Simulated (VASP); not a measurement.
# NbRu (Pm-3m) in VASP: a series of runs, part 2 of 2

VASP 6.6.1. The steps go on from the part before.

## 4. Single point, r2SCAN+D4

This run uses another cell than the first one, of 16.79 Å³/atom, 1.083 times its volume.

Contents of POSCAR:

```
NbRu
1.0
    3.2258995418      0.0000000000      0.0000000000
    0.0000000000      3.2258995418      0.0000000000
    0.0000000000      0.0000000000      3.2258995418
Nb Ru
1 1
Direct
    0.0000000000      0.0000000000      0.0000000000
    0.5000000000      0.5000000000      0.5000000000
```

Contents of INCAR.step1:

```
PREC = Accurate ; ENCUT = 520
ISMEAR = 1 ; SIGMA = 0.2
LREAL = F ; LASPH = T
NELM = 60 ; NBANDS = 20
GGA = PE ; ALGO = Normal
EDIFF = 1E-4 ; LWAVE = T
LCHARG = F
```

Contents of INCAR.step2:

```
PREC = Accurate ; ENCUT = 520
EDIFF = 1E-7 ; ISMEAR = 1
SIGMA = 0.2 ; LREAL = F
LASPH = T ; NELM = 60
ALGO = Normal ; ISIF = 2
LWAVE = F ; LCHARG = F
METAGGA = R2SCAN ; LMIXTAU = T
IVDW = 13 ; VDW_S6 = 1.0
VDW_S8 = 0.6018749 ; VDW_A1 = 0.51559235
VDW_A2 = 5.77342911 ; NBANDS = 20
ISTART = 1
```

Contents of KPOINTS:

```
regular mesh
0
Gamma
  7 7 7
```

Potentials or basis: VASP PAW PBE potentials, release 64 (Nb_sv, Ru_pv).

The run is started by

```console
$ cat potpaw_PBE.64/Nb_sv/POTCAR potpaw_PBE.64/Ru_pv/POTCAR > POTCAR
$ cp INCAR.step1 INCAR
$ mpirun -np 1 vasp_std > vasp.out
$ cp INCAR.step2 INCAR
$ mpirun -np 1 vasp_std > vasp.out
```

OUTCAR:

```text
PREC = Accurate
   ENCUT = 520
   EDIFF = 1E-7
   ISMEAR = 1
   LREAL = F
   LASPH = T
   NELM = 60
   ISIF = 2
   METAGGA = R2SCAN
   IVDW = 13
   ISTART = 1

 ion  position               nearest neighbor table
   1  0.000  0.000  0.000-   2 2.79   2 2.79   2 2.79   2 2.79   2 2.79   2 2.79   2 2.79   2 2.79

   2  0.500  0.500  0.500-   1 2.79   1 2.79   1 2.79   1 2.79   1 2.79   1 2.79   1 2.79   1 2.79

  LATTYP: Found a simple cubic cell.
 ALAT       =     3.2258995418

  Lattice vectors:

 A1 = (   3.2258995418,   0.0000000000,   0.0000000000)
 A2 = (   0.0000000000,   3.2258995418,   0.0000000000)
 A3 = (   0.0000000000,   0.0000000000,   3.2258995418)

Analysis of symmetry for initial positions (statically):
=====================================================================
 Subroutine PRICEL returns:
 Original cell was already a primitive cell.

 Routine SETGRP: Setting up the symmetry group for a
 simple cubic supercell.

 Subroutine GETGRP returns: Found 48 space group operations
 (whereof 48 operations were pure point group operations)
 out of a pool of 48 trial point group operations.

The static configuration has the point symmetry O_h .

Analysis of symmetry for dynamics (positions and initial velocities):
=====================================================================
 Subroutine PRICEL returns:
 Original cell was already a primitive cell.

 Routine SETGRP: Setting up the symmetry group for a
 simple cubic supercell.

 Subroutine GETGRP returns: Found 48 space group operations
 (whereof 48 operations were pure point group operations)
 out of a pool of 48 trial point group operations.

The dynamic configuration has the point symmetry O_h .

 Subroutine INISYM returns: Found 48 space group operations
 (whereof 48 operations are pure point group operations),
 and found     1 'primitive' translations

----------------------------------------------------------------------------------------
[... 105 lines left out ...]
   IALGO  =     38    algorithm
   IMIX   =      4    mixing-type and parameters
     AMIX     =   0.40;   BMIX     =  1.00
     AMIX_MAG =   1.60;   BMIX_MAG =  1.00
  volume/ion in A,a.u.               =      16.79       113.27
  Fermi-wavevector in a.u.,A,eV,Ry     =   1.522458  2.877028 31.536639  2.317878
  Thomas-Fermi vector in A             =   2.631034
   LORBIT       =      0    0 simple, 1 ext, 2 COOP (PROOUT), +10 PAW based schemes
   METAGGA = R2SCAN    functional components
   LHFCALC =     F    Hartree Fock is set to
   AEXX    =    0.0000 exact exchange contribution
   IVDW    =    13    specifies the selected vdW correction
   LEPSILON=     F    determine dielectric tensor
   LRPA    =     F    only Hartree local field effects (RPA)
 non-spin polarized calculation
 Methfessel and Paxton  Order N= 1 SIGMA  =   0.20
  energy-cutoff  :      520.00
  volume of cell :       33.57
 maximum number of plane-waves:       917
 NGX is ok and might be reduce to    24
   NGX = 11   NGY = 11   NGZ = 11

 number of electron      27.0000008 magnetization

 Free energy of the ion-electron system (eV)
  ---------------------------------------------------
  ext. energy  EPLUGINS =         0.00000000
  ---------------------------------------------------
  free energy    TOTEN  =       -50.63305037 eV

  energy without entropy =      -50.63319146  energy(sigma->0) =      -50.63309740

 E-fermi :  11.7366     XC(G=0): -14.0244

 val. band max:       11.6877754462   @ k =   0.4286   0.4286   0.4286
 cond. band min:      11.7949773364   @ k =   0.4286   0.4286   0.2857
 fundamental gap:      0.1072018902
 Fermi energy:        11.7366255315

 k-point     1 :       0.0000    0.0000    0.0000
  band No.  band energies     occupation
      1     -45.8615      2.00000
      2     -32.7566      2.00000
      3     -32.7566      2.00000
      4     -32.7566      2.00000
      5     -20.9990      2.00000
      6     -20.9990      2.00000
[... 449 lines left out ...]
     19      19.6849      0.00000
     20      20.1607      0.00000

------------------------ aborting loop because EDIFF is reached ----------------------------------------

  DFT-D4 for vdW energy calculation

  Edisp (eV):   -0.26068

  FORCE on cell =-STRESS in cart. coord.  units (eV):
  Direction    XX          YY          ZZ          XY          YZ          ZX
  --------------------------------------------------------------------------------------
  -------------------------------------------------------------------------------------
  Total      -3.14193    -3.14193    -3.14193     0.00000    -0.00000     0.00000
  in kB    -149.95259  -149.95259  -149.95259     0.00000    -0.00000     0.00000
  external pressure =     -149.95 kB  Pullay stress =        0.00 kB

 VOLUME and BASIS-vectors are now :
 -----------------------------------------------------------------------------
  energy-cutoff  :      520.00
  volume of cell :       33.57
      direct lattice vectors                 reciprocal lattice vectors
     3.225899542  0.000000000  0.000000000     0.309991054  0.000000000  0.000000000
     0.000000000  3.225899542  0.000000000     0.000000000  0.309991054  0.000000000
     0.000000000  0.000000000  3.225899542     0.000000000  0.000000000  0.309991054

 POSITION                                       TOTAL-FORCE (eV/Angst)
 -----------------------------------------------------------------------------------
      0.00000      0.00000      0.00000         0.000000      0.000000      0.000000
      1.61295      1.61295      1.61295         0.000000      0.000000      0.000000
 -----------------------------------------------------------------------------------
    total drift:                                0.000000      0.000000     -0.000000

  FREE ENERGIE OF THE ION-ELECTRON SYSTEM (eV)
  ---------------------------------------------------
  free  energy   TOTEN  =       -50.8937268473 eV

  energy  without entropy=      -50.8938679348  energy(sigma->0) =      -50.89377388
```

It took 36 s on 1 thread of Intel Xeon Platinum 8259CL at 2.50GHz (Skylake/Cascade Lake), shared host; peak memory 0.15 GiB.

What came out:

* Free energy: -50.8937 eV
* Pressure: -15.0 GPa
* Band gap on the k mesh: none (metal or under the smearing width)
* Dispersion energy per atom: -0.130 eV

Caveat: the PAW data sets were made with another functional, which shifts forces and pressure a little; pairwise dispersion overbinds metals, which lowers pressure and volume.

## 5. Single point, r2SCAN+D4

This run uses another cell than the first one, of 17.43 Å³/atom, 1.125 times its volume.

Contents of POSCAR:

```
NbRu
1.0
    3.2667380485      0.0000000000      0.0000000000
    0.0000000000      3.2667380485      0.0000000000
    0.0000000000      0.0000000000      3.2667380485
Nb Ru
1 1
Direct
    0.0000000000      0.0000000000      0.0000000000
    0.5000000000      0.5000000000      0.5000000000
```

Contents of INCAR.step1:

```
SYSTEM = NbRu
PREC = Accurate
ENCUT = 520
ISMEAR = 1
SIGMA = 0.2
LREAL = .FALSE.
LASPH = .TRUE.
NELM = 60
NBANDS = 20
GGA = PE
ALGO = Normal
EDIFF = 1E-4
LWAVE = .TRUE.
LCHARG = .FALSE.
```

Contents of INCAR.step2:

```
SYSTEM = NbRu
PREC = Accurate
ENCUT = 520
EDIFF = 1E-6
ISMEAR = 1
SIGMA = 0.2
LREAL = .FALSE.
LASPH = .TRUE.
NELM = 60
ALGO = Normal
ISIF = 2
LWAVE = .FALSE.
LCHARG = .TRUE.
METAGGA = R2SCAN
LMIXTAU = .TRUE.
IVDW = 13
VDW_S6 = 1.0
VDW_S8 = 0.6018749
VDW_A1 = 0.51559235
VDW_A2 = 5.77342911
LELF = .TRUE.
LVHAR = .TRUE.
NBANDS = 20
ISTART = 1
```

Contents of KPOINTS:

```
regular mesh
0
G
  7 7 7
  0 0 0
```

Potentials or basis: VASP PAW PBE potentials, release 64 (Nb_sv, Ru_pv).

The run is started by

```console
$ cat potpaw_PBE.64/Nb_sv/POTCAR potpaw_PBE.64/Ru_pv/POTCAR > POTCAR
$ cp INCAR.step1 INCAR
$ mpirun -np 1 vasp_std > vasp.out
$ cp INCAR.step2 INCAR
$ mpirun -np 1 vasp_std > vasp.out
```

OUTCAR:

```text
SYSTEM = NbRu
   PREC = Accurate
   ENCUT = 520
   EDIFF = 1E-6
   ISMEAR = 1
   LREAL = .FALSE.
   LASPH = .TRUE.
   NELM = 60
   ISIF = 2
   METAGGA = R2SCAN
   IVDW = 13
   ISTART = 1

 ion  position               nearest neighbor table
   1  0.000  0.000  0.000-   2 2.83   2 2.83   2 2.83   2 2.83   2 2.83   2 2.83   2 2.83   2 2.83

   2  0.500  0.500  0.500-   1 2.83   1 2.83   1 2.83   1 2.83   1 2.83   1 2.83   1 2.83   1 2.83

  LATTYP: Found a simple cubic cell.
 ALAT       =     3.2667380485

[... 644 lines left out ...]

  DFT-D4 for vdW energy calculation

  Edisp (eV):   -0.25203

  FORCE on cell =-STRESS in cart. coord.  units (eV):
  Direction    XX          YY          ZZ          XY          YZ          ZX
  --------------------------------------------------------------------------------------
  -------------------------------------------------------------------------------------
  Total      -4.64844    -4.64844    -4.64844     0.00000    -0.00000     0.00000
  in kB    -213.63620  -213.63620  -213.63620     0.00000    -0.00000     0.00000
  external pressure =     -213.64 kB  Pullay stress =        0.00 kB

 VOLUME and BASIS-vectors are now :
 -----------------------------------------------------------------------------
  energy-cutoff  :      520.00
  volume of cell :       34.86
      direct lattice vectors                 reciprocal lattice vectors
     3.266738049  0.000000000  0.000000000     0.306115760  0.000000000  0.000000000
     0.000000000  3.266738049  0.000000000     0.000000000  0.306115760  0.000000000
     0.000000000  0.000000000  3.266738049     0.000000000  0.000000000  0.306115760

 POSITION                                       TOTAL-FORCE (eV/Angst)
 -----------------------------------------------------------------------------------
      0.00000      0.00000      0.00000         0.000000      0.000000      0.000000
      1.63337      1.63337      1.63337         0.000000      0.000000      0.000000
 -----------------------------------------------------------------------------------
    total drift:                                0.000000      0.000000     -0.000000

  FREE ENERGIE OF THE ION-ELECTRON SYSTEM (eV)
  ---------------------------------------------------
  free  energy   TOTEN  =       -50.7465429726 eV

  energy  without entropy=      -50.7455808818  energy(sigma->0) =      -50.74622228
```

It took 30 s on 1 thread of Intel Xeon Platinum 8259CL at 2.50GHz (Skylake/Cascade Lake), shared host; peak memory 0.15 GiB.

What came out:

```
Free energy                : -50.7465 eV
Pressure                   : -21.4 GPa
Band gap on the k mesh     : none (metal or under the smearing width)
Dispersion energy per atom : -0.126 eV
```

Caveat: so large a pressure means that the cell lies far from this level's equilibrium, or that cutoff or potentials fall short; the potentials were made for another functional, which shifts forces and pressure; pairwise dispersion overbinds metals, which lowers pressure and volume.

## 6. Single point, r2SCAN+D4

This run uses another cell than the first one, of 18.08 Å³/atom, 1.167 times its volume.

Contents of POSCAR:

```
NbRu
1.0
    3.3065802441      0.0000000000      0.0000000000
    0.0000000000      3.3065802441      0.0000000000
    0.0000000000      0.0000000000      3.3065802441
Nb Ru
1 1
Direct
    0.0000000000      0.0000000000      0.0000000000
    0.5000000000      0.5000000000      0.5000000000
```

Contents of INCAR.step1:

```
SYSTEM = NbRu
PREC     = Accurate       ! precision mode
ENCUT    = 520            ! plane-wave cutoff, eV
ISMEAR   = 1              ! smearing method
SIGMA    = 0.2            ! smearing width, eV
LREAL    = .FALSE.        ! projectors in reciprocal space
LASPH    = .TRUE.         ! aspherical terms in the spheres
NELM     = 100            ! most SCF steps
NBANDS   = 20             ! bands
GGA      = PE             ! functional
ALGO     = Normal         ! electronic algorithm
EDIFF    = 1E-4           ! SCF threshold, eV
LWAVE    = .TRUE.         ! write WAVECAR
LCHARG   = .FALSE.        ! write CHGCAR
```

Contents of INCAR.step2:

```
SYSTEM = NbRu
PREC     = Accurate       ! precision mode
ENCUT    = 520            ! plane-wave cutoff, eV
EDIFF    = 1E-7           ! SCF threshold, eV
ISMEAR   = 1              ! smearing method
SIGMA    = 0.2            ! smearing width, eV
LREAL    = .FALSE.        ! projectors in reciprocal space
LASPH    = .TRUE.         ! aspherical terms in the spheres
NELM     = 100            ! most SCF steps
ALGO     = Normal         ! electronic algorithm
ISIF     = 2              ! what is computed and relaxed
LWAVE    = .FALSE.        ! write WAVECAR
LCHARG   = .FALSE.        ! write CHGCAR
METAGGA  = R2SCAN         ! meta-GGA
LMIXTAU  = .TRUE.       
IVDW     = 13             ! dispersion correction
VDW_S6   = 1.0          
VDW_S8   = 0.6018749    
VDW_A1   = 0.51559235   
VDW_A2   = 5.77342911   
NBANDS   = 20             ! bands
ISTART   = 1
```

KPOINTS is that of step 5.

Potentials or basis: VASP PAW PBE potentials, release 64 (Nb_sv, Ru_pv).

The run is started by

```console
$ cat potpaw_PBE.64/Nb_sv/POTCAR potpaw_PBE.64/Ru_pv/POTCAR > POTCAR
$ cp INCAR.step1 INCAR
$ mpirun -np 1 vasp_std > vasp.out
$ cp INCAR.step2 INCAR
$ mpirun -np 1 vasp_std > vasp.out
```

Wall time 67 s (1 thread of Intel Xeon Platinum 8259CL at 2.50GHz (Skylake/Cascade Lake), shared host); peak memory 0.16 GiB.

It converged, with:

- Free energy: -50.5530 eV
- Pressure: -26.5 GPa
- Band gap on the k mesh: none (metal or under the smearing width)
- Dispersion energy per atom: -0.122 eV

Levels at points of the mesh, in eV from the Fermi level:
```csv
k point,band 11,band 12,band 13,band 14,band 15,band 16
"(0.00, 0.00, 0.00)",-2.13,-2.13,-2.13,0.80,0.80,2.92
```

Caveat: so large a pressure means that the cell lies far from this level's equilibrium, or that cutoff or potentials fall short; the potentials were made for another functional, which shifts forces and pressure; pairwise dispersion overbinds metals, which lowers pressure and volume.

## 7. The runs side by side

| cell | gap on the mesh (eV) | pressure (GPa) |
| --- | --- | --- |
| Pm-3m, 15.49 Å³/atom | none | 3.0 |
| Pm-3m, 16.14 Å³/atom | none | -7.0 |
| Pm-3m, 16.79 Å³/atom | none | -15.0 |
| Pm-3m, 17.43 Å³/atom | none | -21.4 |
| Pm-3m, 18.08 Å³/atom | none | -26.5 |

Alike in all rows: task single point; level r2SCAN+D4; potentials or basis VASP PAW PBE potentials, release 64 (Nb_sv, Ru_pv); no spin polarisation; k mesh 7 × 7 × 7; cutoff (eV) 520; smearing methfessel-paxton 0.2 eV.

Every run on the cell as given and a fine mesh finds a metal.

Caveats: pairwise dispersion overbinds metals, which lowers pressure and volume; the PAW data sets were made with another functional, which shifts forces and pressure a little (some runs); so large a pressure means that the cell lies far from this level's equilibrium, or that cutoff or potentials fall short (some runs); the potentials were made for another functional, which shifts forces and pressure (some runs).

Absolute energies hang on the potentials; compare differences alone.
